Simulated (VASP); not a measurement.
# Interstitial O in SnO2 (Cassiterite), part 8 of 11

Wanted: what interstitial O costs in SnO2 (Cassiterite) and how the lattice relaxes round it. The start is a cell from a database of measured crystal structures.

VASP 6.6.1, plane waves and PAW; the level of theory is named at each step.

So far. Step 7 (The defect cell): The run ended after 46 ionic steps, 4.459 eV below its first step, once the forces on the free atoms met EDIFFG = -0.03. Step 7 (The defect cell): After the relaxation O lies 1.15 Å from the centre of its site, and its nearest atoms are 1 O at 1.49 Å.

## Step 9: Going on with the relaxation, spin collinear, charge -1

Level of this step: PBEsol, spin-polarised, with small moments to start from; plane waves and PAW (Sn, O) (VASP).

The relaxation goes on from where it stopped.

This cell carries charge -1, set by NELECT and balanced by a uniform background.

INCAR reads:

```
SYSTEM = Sn24O49
PREC = Normal
ENCUT = 400
EDIFF = 1E-05
NELM = 120
ISMEAR = 0
SIGMA = 0.05
LREAL = Auto
ALGO = Fast
GGA = PS
NELECT = 391
NBANDS = 248
ISPIN = 2
MAGMOM = 0 0 0 0 0 0 0 0 0 0 0 0 0 0 0 0 0 0 0 0 0 0 0 0 0 0 0 0 0 0 0.6 0 0 0 0 0 0 0 0 0 0 0 0 0 0 0 0 0 0.6 0 0 0 0 0 0 0 0 0 0 0 0.6 0 0 0 0 0 0 0 0 0 0 0 0.6
LORBIT = 11
LWAVE = True
LCHARG = .FALSE.
NCORE = 8
LASPH = .TRUE.
IBRION = 1
NSW = 50
ISIF = 2
EDIFFG = -0.03
POTIM = 0.3
MAXMIX = 40
ISYM = 0
```

POSCAR reads:

```
Sn24O49
1.0
    9.5441685338      0.0000000000      0.0000000000
    0.0000000000      9.5441685338      0.0000000000
    0.0000000000      0.0000000000      9.6589442523
Sn O
24 49
Direct
    0.2524109187      0.2495603835      0.1675130289
    0.2482805207      0.2480095038      0.4989559544
    0.2526166258      0.2500448106      0.8306887490
    0.2490114907      0.7487091786      0.1671102012
    0.2504235047      0.7527729803      0.5002998355
    0.2484675001      0.7496142827      0.8329848633
    0.7481192978      0.2478138862      0.1657718308
    0.7511734580      0.2516078433      0.4990189144
    0.7453582067      0.2490191382      0.8313360695
    0.7503128390      0.7477116674      0.1665448450
    0.7482463287      0.7487231121      0.5005354891
    0.7500869983      0.7472691079      0.8332881946
    0.9977705807      0.9971977563      0.0014958584
    0.9977653743      0.9981487774      0.3339069437
    0.9982890314      0.0007078288      0.6677115391
    0.0036621484      0.4970442297      0.9987992816
    0.9987374386      0.5034929043      0.3364931676
    0.0008708891      0.4997341198      0.6665616595
    0.4995711677      0.9972344843      0.0000471839
    0.5006411758      0.9994585944      0.3333656636
    0.5005128671      0.9988313232      0.6664315890
    0.4992487626      0.4988733535      0.0001674003
    0.4994461602      0.4985485328      0.3337300515
    0.4977965710      0.5001985705      0.6659084282
    0.4052312182      0.0966939182      0.1671493953
    0.4001308764      0.0932721017      0.5001529189
    0.4059851001      0.0973241379      0.8322492486
    0.4021476620      0.5962888151      0.1672313528
    0.4015109495      0.5968694137      0.4991594004
    0.4009729478      0.5960799461      0.8335103192
    0.8863979420      0.0796818714      0.1680193022
    0.9022316939      0.0969636819      0.5003516485
    0.9051682163      0.1016293357      0.8366692944
    0.9040930187      0.5931894242      0.1656075816
    0.9001387577      0.5954608188      0.5021326388
    0.9046452794      0.5958647007      0.8330615686
    0.3446922077      0.3463475792      0.9993789368
    0.3527020051      0.3402637915      0.3361195802
    0.3481649947      0.3448421752      0.6635067842
    0.3463307004      0.8455437503      0.9999547850
    0.3479194007      0.8465389569      0.3326342174
    0.3476376650      0.8464471980      0.6677116369
    0.8187866509      0.3676572199      0.9971325548
    0.8512315041      0.3442184359      0.3297397338
    0.8470406857      0.3462721401      0.6673261743
    0.8473131268      0.8427288713      0.9991233102
    0.8482986894      0.8417100941      0.3347406524
    0.8456356855      0.8472024473      0.6669698474
    0.1312769021      0.4342157592      0.1819893886
    0.0970604568      0.4034112741      0.5000728795
    0.1033901909      0.4064718575      0.8284035567
    0.0967607701      0.9029467194      0.1677024561
    0.0978653925      0.9065379632      0.5011034012
    0.0943145384      0.9019860039      0.8329957856
    0.5922836611      0.3990852278      0.1675292957
    0.5996502855      0.4052540454      0.5003667645
    0.5905373831      0.3998211642      0.8314641523
    0.5968998452      0.9005530198      0.1670918275
    0.5966113985      0.9017217085      0.4998059984
    0.5972817173      0.9010604724      0.8331701046
    0.1735675598      0.1307107109      0.9964857267
    0.1479420536      0.1557439551      0.3302393866
    0.1514494750      0.1534538657      0.6667755882
    0.1504361240      0.6555186519      0.9991037076
    0.1482370065      0.6606793442      0.3364343459
    0.1516490401      0.6552709218      0.6651681653
    0.6524892744      0.1498709925      0.9986893549
    0.6515796363      0.1542930208      0.3348377319
    0.6533725485      0.1516592758      0.6641920164
    0.6517494819      0.6514696139      0.9999363473
    0.6532794241      0.6505576893      0.3329272323
    0.6521064794      0.6517490575      0.6672101745
    0.0225185512      0.2843575106      0.0641966872
```

KPOINTS reads:

```
Automatic mesh
0
Gamma
1 1 1
0 0 0
```

Potentials, in the order of the species: Sn and O (PBE family, release 64).

Launch:

```console
> mpirun -np 8 vasp_gam
```

The program printed:

```text
[... set-up lines as in an earlier step ...]
 entering main loop
       N       E                     dE             d eps       ncg     rms          rms(c)
DAV:   1     0.366604940798E+04    0.36660E+04   -0.19047E+05  1008   0.125E+03
DAV:   2    -0.138783781443E+03   -0.38048E+04   -0.36316E+04  1400   0.339E+02
DAV:   3    -0.535576560071E+03   -0.39679E+03   -0.39051E+03  1176   0.116E+02
DAV:   4    -0.545509071981E+03   -0.99325E+01   -0.98572E+01  1224   0.194E+01
DAV:   5    -0.545756411883E+03   -0.24734E+00   -0.24661E+00  1160   0.292E+00BRMIX: very serious problems
 the old and the new charge density differ
 old charge density:   390.00000 new  391.00001
    0.534E+01
RMM:   6    -0.477865377475E+03    0.67891E+02   -0.25151E+02   992   0.269E+01    0.231E+01
RMM:   7    -0.479425864036E+03   -0.15605E+01   -0.32266E+01   992   0.862E+00    0.168E+01
RMM:   8    -0.475873952261E+03    0.35519E+01   -0.68291E+00  1002   0.397E+00    0.102E+01
RMM:   9    -0.475375419100E+03    0.49853E+00   -0.26341E+00   994   0.336E+00    0.365E+00
RMM:  10    -0.475260183548E+03    0.11524E+00   -0.49940E-01   996   0.146E+00    0.142E+00
RMM:  11    -0.475252720239E+03    0.74633E-02   -0.17086E-01  1125   0.629E-01    0.619E-01
RMM:  12    -0.475253331731E+03   -0.61149E-03   -0.43057E-02  1050   0.329E-01    0.351E-01
RMM:  13    -0.475254575072E+03   -0.12433E-02   -0.10563E-02  1088   0.154E-01    0.213E-01
RMM:  14    -0.475254549042E+03    0.26030E-04   -0.20993E-03   998   0.868E-02    0.872E-02
RMM:  15    -0.475254665767E+03   -0.11673E-03   -0.94330E-04   994   0.593E-02    0.446E-02
RMM:  16    -0.475254645342E+03    0.20426E-04   -0.13814E-04   986   0.210E-02    0.214E-02
RMM:  17    -0.475254641790E+03    0.35517E-05   -0.82767E-05   894   0.156E-02
   1 F= -.47525464E+03 E0= -.47524103E+03  d E =-.475255E+03  mag=     2.2105
 BRION: g(F)=  0.751E-03 g(S)=  0.000E+00
 bond charge predicted
       N       E                     dE             d eps       ncg     rms          rms(c)
DAV:   1    -0.475254963358E+03   -0.31802E-03   -0.65343E-02  1128   0.595E-01    0.540E-02
RMM:   2    -0.475255083974E+03   -0.12062E-03   -0.16719E-03   992   0.888E-02    0.237E-02
RMM:   3    -0.475255078672E+03    0.53021E-05   -0.13563E-04   995   0.268E-02    0.155E-02
RMM:   4    -0.475255068700E+03    0.99720E-05   -0.47245E-05   845   0.128E-02
   2 F= -.47525507E+03 E0= -.47524147E+03  d E =-.426910E-03  mag=     2.2121
 BRION: g(F)=  0.244E-03 g(S)=  0.000E+00 retain N=  1 mean eig= 0.84
 eig:   0.840
 reached required accuracy - stopping structural energy minimisation
 writing wavefunctions
```

Run time: 74 s. Hardware: 8 MPI ranks of Intel Xeon Platinum 8488C (Sapphire Rapids), shared host; peak memory 1.3 GiB; 9.7 min of CPU time.

From OUTCAR (step 9):

```text
NELECT = 391

 ion  position               nearest neighbor table
   1  0.252  0.250  0.168-  25 2.06  62 2.07  37 2.07  38 2.08  49 2.11  61 2.14  73 2.43   2 3.20
                             3 3.25  23 3.71  22 3.72  16 3.72  20 3.73  19 3.74
   2  0.248  0.248  0.499-  38 2.06  26 2.07  50 2.07  39 2.07  63 2.07  62 2.09   1 3.20   3 3.20
                            15 3.73  14 3.73  18 3.74  20 3.74  23 3.74  24 3.75  21 3.75  17 3.75
   3  0.253  0.250  0.831-  39 2.06  51 2.06  27 2.07  37 2.07  63 2.07  61 2.10   2 3.20   1 3.25
                            24 3.70  16 3.72  22 3.72  21 3.72  18 3.74  15 3.75  19 3.75
   4  0.249  0.749  0.167-  28 2.06  52 2.07  65 2.08  64 2.08  41 2.08  40 2.08   5 3.22   6 3.23
                            17 3.72  16 3.73  13 3.73  19 3.73  22 3.74  23 3.74  14 3.74  20 3.75
   5  0.250  0.753  0.500-  65 2.06  53 2.07  42 2.07  41 2.07  66 2.07  29 2.07   6 3.21   4 3.22
                            21 3.71  20 3.72  14 3.73  17 3.73  24 3.73  15 3.74  18 3.75  23 3.76
   6  0.248  0.750  0.833-  64 2.06  30 2.07  54 2.07  66 2.07  42 2.07  40 2.08   5 3.21   4 3.23
                            16 3.72  18 3.72  19 3.73  24 3.73  13 3.74  15 3.74  21 3.75  22 3.75
   7  0.748  0.248  0.166-  55 2.07  67 2.08  68 2.08  31 2.08  44 2.08  43 2.10  73 2.82   8 3.22
                             9 3.23  20 3.72  19 3.73  13 3.73  22 3.73  23 3.74  14 3.74
   8  0.751  0.252  0.499-  56 2.06  32 2.06  68 2.07  45 2.07  69 2.08  44 2.09   9 3.21   7 3.22
                            17 3.72  23 3.73  18 3.73  14 3.73  15 3.74  20 3.75  24 3.75
   9  0.745  0.249  0.831-  69 2.06  57 2.06  67 2.07  33 2.08  45 2.08  43 2.08   8 3.21   7 3.23
                            21 3.70  22 3.72  24 3.73  19 3.73  15 3.73
  10  0.750  0.748  0.167-  58 2.07  46 2.07  71 2.07  70 2.08  47 2.08  34 2.08  12 3.22  11 3.23
                            17 3.71  13 3.71  14 3.73  22 3.74  19 3.74  23 3.74  20 3.75
  11  0.748  0.749  0.501-  59 2.06  35 2.06  47 2.06  72 2.07  71 2.08  48 2.08  12 3.21  10 3.23
                            17 3.70  21 3.72  24 3.73  20 3.73  14 3.73  23 3.73  18 3.75  15 3.75
  12  0.750  0.747  0.833-  46 2.06  36 2.06  72 2.07  60 2.07  70 2.08  48 2.08  11 3.21  10 3.22
                            18 3.73  13 3.73  22 3.73  24 3.74  19 3.74  15 3.74  21 3.75  16 3.76
  13  0.998  0.997  0.001-  46 2.06  52 2.07  33 2.08  54 2.08  31 2.08  61 2.11  73 2.82  14 3.21
[...]
72  0.652  0.652  0.667-  24 2.06  12 2.07  11 2.07
  73  0.023  0.284  0.064-  16 2.13   1 2.43  13 2.82   7 2.82

 E-fermi :   4.7958

 spin component 1
 k-point     1 :       0.0000    0.0000    0.0000
  band No.  band energies     occupation
    ...
    194       3.7658      1.00000
    195       3.8098      1.00000
    196       3.8933      1.00000
    197       4.7863      0.60605
    198       7.9213      0.00000
    199       7.9464      0.00000
    200       8.0192      0.00000
    201       8.0429      0.00000
    202       8.3027      0.00000
    203       8.3147      0.00000
    ...

 spin component 2
 k-point     1 :       0.0000    0.0000    0.0000
  band No.  band energies     occupation
    ...
    190       3.2622      1.00000
    191       3.2891      1.00000
    192       3.3977      1.00000
    193       3.8046      1.00000
    194       3.8902      1.00000
    195       4.8053      0.39395
    196       5.1599      0.00000
    197       5.3660      0.00000
    198       7.9725      0.00000
    199       7.9748      0.00000
    ...

  Total       -8.6497324     -8.6782043     -0.7732865      1.5784226      0.0524142      0.2996391
  in kB      -15.7509734    -15.8028201     -1.4081379      2.8742729      0.0954451      0.5456363
  external PRESSURE =     -10.9873104 kB  Pullay stress =       0.0000000 kB

 POSITION                                       TOTAL-FORCE (eV/Angst)
 -----------------------------------------------------------------------------------
      2.40956      2.38192      1.61742         0.006743      0.004467      0.000353
      2.36971      2.36673      4.82000         0.009323      0.004459     -0.008570
      2.41082      2.38611      8.02325        -0.004686      0.001746     -0.002784
      2.37644      7.14586      1.61458        -0.005922     -0.002851      0.001385
      2.38996      7.18489      4.83296         0.003104     -0.001501     -0.000881
      2.37100      7.15503      8.04549        -0.003211      0.000198      0.011528
      7.14040      2.36520      1.60047         0.012009      0.008724      0.006895
      7.16966      2.40103      4.82030        -0.007421     -0.001544     -0.003676
      7.11390      2.37653      8.03079         0.001229      0.007137     -0.002152
      7.16124      7.13641      1.60877        -0.001396      0.000938      0.013742
      7.14124      7.14636      4.83501        -0.002028     -0.000927     -0.002136
      7.15892      7.13240      8.04860        -0.001915     -0.005326      0.003079
      9.52306      9.51658      0.01364        -0.006711     -0.003715      0.012133
      9.52343      9.52669      3.22529        -0.007508      0.003854     -0.005492
      9.52794      0.00628      6.44944        -0.006903      0.004132     -0.009119
      0.03463      4.74388      9.64773        -0.009391     -0.009236      0.010001
      9.53214      4.80581      3.25026        -0.004239     -0.004317      0.004874
      0.00827      4.76977      6.43836        -0.003020     -0.003234     -0.003198
      4.76816      9.51791     -0.00036         0.011354      0.009170      0.003143
      4.77790      9.53885      3.22032         0.006035      0.009956     -0.009691
      4.77722      9.53262      6.43738         0.006743     -0.003161     -0.009799
      4.76493      4.76157      0.00169         0.002351     -0.001420     -0.004671
      4.76586      4.75828      3.22295        -0.002167      0.001382      0.003662
      4.75097      4.77464      6.43179        -0.002239      0.003165     -0.008153
[...]
-----------------------------------------------------------------------------------
    total drift:                                0.060728     -0.041795      0.000103

  FREE ENERGIE OF THE ION-ELECTRON SYSTEM (eV)
  ---------------------------------------------------
  free  energy   TOTEN  =      -475.2550687003 eV

  energy  without entropy=     -475.2278619039  energy(sigma->0) =     -475.24146530

 magnetization (x)
# of ion       s       p       d       tot
------------------------------------------
    1        0.000  -0.012  -0.001  -0.013
    2        0.005   0.000   0.000   0.005
    3        0.004  -0.003  -0.001   0.001
    4        0.005  -0.000  -0.000   0.005
    5        0.005   0.001   0.001   0.007
    6        0.005   0.000   0.000   0.005
    7        0.004  -0.004  -0.002  -0.002
    8        0.005   0.000  -0.000   0.005
    9        0.004  -0.001   0.001   0.004
   10        0.005  -0.000  -0.000   0.005
   11        0.005   0.000   0.000   0.006
   12        0.005   0.000   0.000   0.005
   13        0.004  -0.004  -0.001  -0.001
   14        0.005   0.000   0.000   0.006
   15        0.005   0.001   0.000   0.006
   16       -0.002  -0.012  -0.001  -0.015
   17        0.003  -0.003   0.001   0.001
   18        0.004  -0.000  -0.000   0.004
   19        0.005  -0.000  -0.000   0.005
   20        0.005   0.000   0.000   0.006
   21        0.005   0.001   0.000   0.006
   22        0.005  -0.000  -0.000   0.004
   23        0.005   0.000   0.000   0.006
[...]
--------------------------------------------------
tot          0.183   1.705  -0.001   1.887

[... 6 parts as in an earlier step ...]

[... 3 further parts left out ...]
```

Hardly anything moved in the relaxation; the energy changed by under 0.2 meV an atom.

Numbers from this step:

| Item | Value |
| --- | --- |
| electronic cycles | 21 |
| electrons | 391 |
| free energy (TOTEN) | -475.2551 eV |
| energy at zero smearing | -475.2415 eV |
| Fermi energy | 4.796 eV |
| moment of the cell, from the last line of the log | 2.212 μB |

Spin moment in the PAW sphere by element, in μB:

| element | atoms | mean | spread (r.m.s.) | least | largest |
| --- | --- | --- | --- | --- | --- |
| Sn | 24 | 0.003 | 0.006 | -0.015 | 0.007 |
| O | 49 | 0.037 | 0.142 | -0.003 | 0.910 |

The atoms nearest the centre:

| atom | distance (Å) | spin moment in the PAW sphere (μB) |
| --- | --- | --- |
| O73 | 0.43 | 0.910 |
| O31 | 2.12 | 0.007 |
| O61 | 2.18 | 0.260 |
| O43 | 2.22 | 0.210 |
| O49 | 2.36 | 0.334 |
| Sn16 | 2.50 | -0.015 |
| Sn7 | 2.53 | -0.002 |
| Sn13 | 2.54 | -0.001 |
| Sn1 | 2.54 | -0.013 |
| O62 | 2.91 | -0.003 |
| O44 | 2.91 | 0.000 |
| O33 | 2.92 | 0.003 |
| O51 | 3.04 | -0.003 |
| Sn14 | 3.41 | 0.006 |

The run ended after 2 ionic steps, 0.000 eV below its first step, once the forces on the free atoms met EDIFFG = -0.03.

After the relaxation O lies 0.43 Å from the centre of its site, and its nearest atoms are 3 O and 1 Sn at 2.10 to 2.20 Å.

Levels at the Fermi energy are partly filled: the carrier is shared among close levels or spread over a band.

(Continued in part 9 of 11.)

[Lines on the potential files, build, host, timing and source positions are cut from VASP's logs without a mark.]

[Logs are printed without paths, hosts, clocks, repeated set-up lines and the standing remarks that a program may print on its own settings, such as how far it seeks lower states.]

[Hosts, paths, dates, database ids (printed as entryN), source tags and the programs' standing remarks are cut or masked in the printed files.]

[In band tables of VASP the shares of atoms and orbitals are scaled to a sum of 1 inside the atoms' spheres.]

[Runs that stopped without an error message from VASP are left out.]
